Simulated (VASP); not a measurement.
## Ti3AlC2: pressure against volume, fitted and tested on a withheld row

System: Ti3AlC2, 6 Ti, 2 Al and 4 C in the cell, space group P6_3/mmc. From the study “A VASP study of Ti3AlC2 (r2SCAN): structure first, properties next”.

Method: r2SCAN; plane waves and PAW (Ti_sv, Al, C) (VASP 6.6.1). Settings shared by all rows: PAW datasets (Ti_sv, Al, C), PAW release PBE 64, 8×8×2 k-mesh, ENCUT 520 eV, ISMEAR 0, SIGMA 0.05 eV. No search among competing phases was made, and a listed structure need not be the one stable at ambient conditions. All values are for a static lattice at zero temperature.

Each row is one run; the cell is scaled evenly and the fractional positions agree within 0.0002.

Computed values, one withheld:

```csv
volume (Å³/atom),pressure (GPa)
11.917,13.55
12.17,8.57
12.424,?
12.677,0.00
12.931,-3.68
13.184,-7.02
13.438,-10.03
```

Q: Choose a law, fit it, and give the withheld pressure (volume = 12.424 Å³/atom).

**Law.** The bulk modulus is B = −dP/d ln V, and it changes with volume, so the pressure is fitted as a parabola in u = ln(V/12.677). In symbols, P = c0 + c1 u + c2 u², with pressure in GPa.

**Fit.** Least squares on 6 rows gives c0 = 0.0059469, c1 = -194.654 and c2 = 389.901.

```csv
volume (Å³/atom),u,computed,fit,computed − fit
11.917,-0.061823,13.55,13.530,0.020
12.17,-0.040815,8.57,8.600,-0.030
12.677,0,0.00,0.006,-0.006
12.931,0.019838,-3.68,-3.702,0.022
13.184,0.039215,-7.02,-7.028,0.008
13.438,0.058297,-10.03,-10.017,-0.013
```

At V = 12.677, where u = 0, the slope gives B = −dP/d ln V = 195 GPa. The fit crosses zero pressure at u = 3.1e-5, V = 12.68 Å³/atom.

Shape and fractional positions are held, so this modulus can lie above that of a cell free to relax.

**Prediction.** At volume = 12.424 Å³/atom, u = -0.020159, so the law predicts 4.088 GPa. The computed value is 4.07 GPa, 0.018 below the prediction (0.5 % of it). The row lies between fitted rows, so this is an interpolation. The miss is about equal to the rms residual of the fit, 0.019.

Wall times in the study that this comes from, which may hold more runs than are used here (VASP, SCF, r2SCAN, Ti3AlC2, 12 atoms, k-mesh 8×8×2, cutoff 520 eV): 7 runs, 53 to 81 s each, on 8 MPI ranks of Intel Xeon 6975P-C (Granite Rapids), shared host.

[Lines on the potential files, build, host, timing and source positions are cut from VASP's logs without a mark.]

[Logs are printed without paths, hosts, clocks, repeated set-up lines and the standing remarks that a program may print on its own settings, such as how far it seeks lower states.]

[Hosts, paths, dates, database ids (printed as entryN), source tags and the programs' standing remarks are cut or masked in the printed files.]

[A measured line is paired with the nearest computed mode of its activity, which favours agreement.]

[In band tables of VASP the shares of atoms and orbitals are scaled to a sum of 1 inside the atoms' spheres.]
